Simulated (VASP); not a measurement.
# LaCo2P2: magnetic moments, functional by functional, part 2 of 2

Aim: the magnetic moments of LaCo2P2 at several levels of theory. The starting structure is a computed structure from the Materials Project. The reference starts from ferromagnetic moments.

VASP 6.6.1.

Results so far: PBEsol 0.49 μB on Co; LDA 0.44 μB on Co; PBE 0.50 μB on Co.

## (5) Run with r2SCAN

Level of this step: r2SCAN, spin-polarised from a ferromagnetic start; plane waves and PAW (La, Co, P) (VASP).

r2SCAN adds the kinetic-energy density, costs more than a GGA and is run with LASPH.

Contents of INCAR:

```
SYSTEM = LaCo2P2
PREC = Accurate
ENCUT = 400
EDIFF = 1E-06
NELM = 150
ISMEAR = 1
SIGMA = 0.15
LREAL = .FALSE.
ALGO = Normal
METAGGA = R2SCAN
LASPH = .TRUE.
NBANDS = 28
ISPIN = 2
MAGMOM = 0 2 2 0 0
LMAXMIX = 6
AMIX = 0.2
BMIX = 1E-04
AMIX_MAG = 0.8
BMIX_MAG = 1E-04
LORBIT = 11
LWAVE = .FALSE.
LCHARG = .FALSE.
KPAR = 4
```

Contents of POSCAR:

```
LaCo2P2
1.0
   -1.9001893235      1.9001893235      5.5070500327
    1.9001893235     -1.9001893235      5.5070500327
    1.9001893235      1.9001893235     -5.5070500327
La Co P
1 2 2
Direct
    0.0000000000      0.0000000000      0.0000000000
    0.2500000000      0.7500000000      0.5000000000
    0.7500000000      0.2500000000      0.5000000000
    0.6496509100      0.6496509100      0.0000000000
    0.3503490900      0.3503490900      0.0000000000
```

Contents of KPOINTS:

```
Automatic mesh
0
Gamma
12 12 12
0 0 0
```

PAW data sets: La, Co and P (PBE family, release 64).

Launch:

```sh
mpirun -np 4 vasp_std
```

The program printed:

```text
[banner, memory and clock lines left out]
running    4 mpi-ranks, on    1 nodes
[...]
[... a notice as in an earlier step ...]

 LDA part: xc-table for (None), standard interpolation
 POSCAR, INCAR and KPOINTS ok, starting setup
[...]
entering main loop
       N       E                     dE             d eps       ncg     rms          rms(c)
DAV:   1     0.232280569084E+03    0.23228E+03   -0.13144E+04 18904   0.160E+03
DAV:   2    -0.431849842517E+02   -0.27547E+03   -0.25707E+03 19584   0.311E+02
DAV:   3    -0.878369545016E+02   -0.44652E+02   -0.42164E+02 24864   0.137E+02
DAV:   4    -0.915827032879E+02   -0.37457E+01   -0.35710E+01 33676   0.417E+01
DAV:   5    -0.917456087705E+02   -0.16291E+00   -0.16151E+00 28880   0.758E+00    0.276E+01
DAV:   6    -0.868776403716E+02    0.48680E+01   -0.14706E+02 31240   0.128E+02    0.305E+01
DAV:   7    -0.792457757605E+02    0.76319E+01   -0.29055E+01 29068   0.713E+01    0.122E+01
DAV:   8    -0.792769331149E+02   -0.31157E-01   -0.11084E+01 34008   0.255E+01    0.814E+00
 hard stop encountered!  aborting job ...
|                                                                             |
|           W    W    AA    RRRRR   N    N  II  N    N   GGGG   !!!           |
|           W    W   A  A   R    R  NN   N  II  NN   N  G    G  !!!           |
|           W    W  A    A  R    R  N N  N  II  N N  N  G       !!!           |
|           W WW W  AAAAAA  RRRRR   N  N N  II  N  N N  G  GGG   !            |
|           WW  WW  A    A  R   R   N   NN  II  N   NN  G    G                |
|           W    W  A    A  R    R  N    N  II  N    N   GGGG   !!!           |
|                                                                             |
|     The electronic self-consistency was not achieved in the given           |
|     number of steps (NELM). The forces and other quantities evaluated       |
|     might not be reliable so examine the results carefully. If you find     |
|     spurious results, we suggest increasing NELM, if you were close to      |
|     convergence or switching to a different ALGO or adjusting the           |
|     density mixing parameters otherwise.                                    |
|                                                                             |

 soft stop encountered!  aborting job ...
```

The job ended after 26 min (4 MPI ranks of AMD EPYC 7R43, shared host).

The run was stopped at its time limit.

## (6) Run with PBEsol from an antiferromagnetic start

INCAR, as its differences from that of step 5:

```diff
@@ -9,7 +9,6 @@
 ALGO = Normal
-METAGGA = R2SCAN
-LASPH = .TRUE.
+GGA = PS
 NBANDS = 28
 ISPIN = 2
-MAGMOM = 0 2 2 0 0
+MAGMOM = 0 2 -2 0 0
 LMAXMIX = 6
```

POSCAR is that of step 5.

KPOINTS is that of step 5.

Launch:

```sh
mpirun -np 4 vasp_std
```

The program printed:

```text
[banner, memory and clock lines left out]
running    4 mpi-ranks, on    1 nodes
[...]
[... a notice as in an earlier step ...]

 LDA part: xc-table for (Slater+PW92), standard interpolation
 POSCAR, INCAR and KPOINTS ok, starting setup
[...]
entering main loop
       N       E                     dE             d eps       ncg     rms          rms(c)
DAV:   1     0.267571670917E+03    0.26757E+03   -0.12670E+04 18888   0.156E+03
DAV:   2     0.384243036618E+01   -0.26373E+03   -0.24686E+03 19580   0.301E+02
DAV:   3    -0.389975230010E+02   -0.42840E+02   -0.40412E+02 25312   0.130E+02
DAV:   4    -0.426010626874E+02   -0.36035E+01   -0.34313E+01 33340   0.401E+01
[...]
DAV:  18    -0.376625800277E+02   -0.84439E-05   -0.33907E-05 29744   0.329E-02    0.962E-03
DAV:  19    -0.376625816412E+02   -0.16135E-05   -0.15602E-05 29564   0.251E-02    0.524E-03
DAV:  20    -0.376625816783E+02   -0.37110E-07   -0.32122E-06 25524   0.106E-02
   1 F= -.37662582E+02 E0= -.37660318E+02  d E =-.679149E-02  mag=     0.0000
```

Elapsed: 20 min, on 4 MPI ranks; peak memory 2.4 GiB; 79 min of CPU time.

From OUTCAR (step 6):

```text
  Total       -2.6936343     -2.6936343     -1.0180831      0.0000000     -0.0000000      0.0000000
  in kB      -54.2595837    -54.2595837    -20.5078937      0.0000000     -0.0000000      0.0000000
  external PRESSURE =     -43.0090204 kB  Pullay stress =       0.0000000 kB

 POSITION                                       TOTAL-FORCE (eV/Angst)
 -----------------------------------------------------------------------------------
      0.00000      0.00000      0.00000         0.000000      0.000000      0.000000
      1.90019      0.00000      2.75353         0.000000      0.000000      0.000000
      0.00000      1.90019      2.75353         0.000000      0.000000      0.000000
      0.00000      0.00000      7.15532        -0.000000     -0.000000     -0.325417
      0.00000      0.00000      3.85878        -0.000000     -0.000000      0.325417
 -----------------------------------------------------------------------------------
    total drift:                                0.000000     -0.000000     -0.000000

  FREE ENERGIE OF THE ION-ELECTRON SYSTEM (eV)
  ---------------------------------------------------
  free  energy   TOTEN  =       -37.6625816783 eV

  energy  without entropy=      -37.6557901837  energy(sigma->0) =      -37.66031785

 magnetization (x)
# of ion       s       p       d       f       tot
--------------------------------------------------
    1        0.000   0.000   0.000   0.000   0.000
    2       -0.000  -0.000   0.000   0.000  -0.000
    3        0.000   0.000  -0.000   0.000   0.000
    4        0.000   0.000   0.000   0.000   0.000
    5        0.000   0.000   0.000   0.000   0.000
--------------------------------------------------
tot          0.000   0.000   0.000   0.000   0.000

[... 2 parts as in an earlier step ...]

[... 1 further part left out ...]
[key lines of the parts left out:]
E-fermi :  10.0173
```

PBEsol from an antiferromagnetic start: the moments inside the Co spheres have a mean size of 0.00 μB, and the cell carries 0.00 μB, with no gap. Against the ferromagnetic start the energy is +9.5 meV an atom, but the run lost its moments.

## (7) All runs side by side

```tsv
run	ended	mean size of the moment on Co (μB)	cell (μB)	gap on the mesh (eV)	core minutes
PBEsol	converged	0.49	1.0	none	83.8
LDA	converged	0.44	0.91	none	82.5
PBE	converged	0.5	1.02	none	68.4
r2SCAN	cut off by time	-	-	-	104.0
PBEsol from an antiferromagnetic start	converged	0.0	0.0	none	79.4
```

Core minutes are wall time times ranks of the run shown, on a shared host.

## (8) Outcome

```yaml
mean_size_of_the_moment_on_co_pbesol: 0.49 μB
mean_size_of_the_moment_on_co_lda: 0.44 μB
mean_size_of_the_moment_on_co_pbe: 0.50 μB
mean_size_of_the_moment_on_co_pbesol_from_an_antiferromagnetic_start: 0.00 μB
```

What this shows: From the same magnetic start, the Co moment of LaCo2P2 lies between 0.44 μB (LDA) and 0.50 μB (PBE). The run from the antiferromagnetic start lost its moments, so it gives no energy for that order. Orbital moments aren't included. Moments are counted inside the PAW spheres, so the part between the atoms is missing from them. The magnetic order was set by hand and not searched for; longer or canted orders weren't tried. No result to use came from r2SCAN. Further runs on this material are not shown.

[Lines on the potential files, build, host, timing and source positions are cut from VASP's logs without a mark.]

[Logs are printed without paths, hosts, clocks, repeated set-up lines and the standing remarks that a program may print on its own settings, such as how far it seeks lower states.]

[Hosts, paths, dates, database ids (printed as entryN), source tags and the programs' standing remarks are cut or masked in the printed files.]
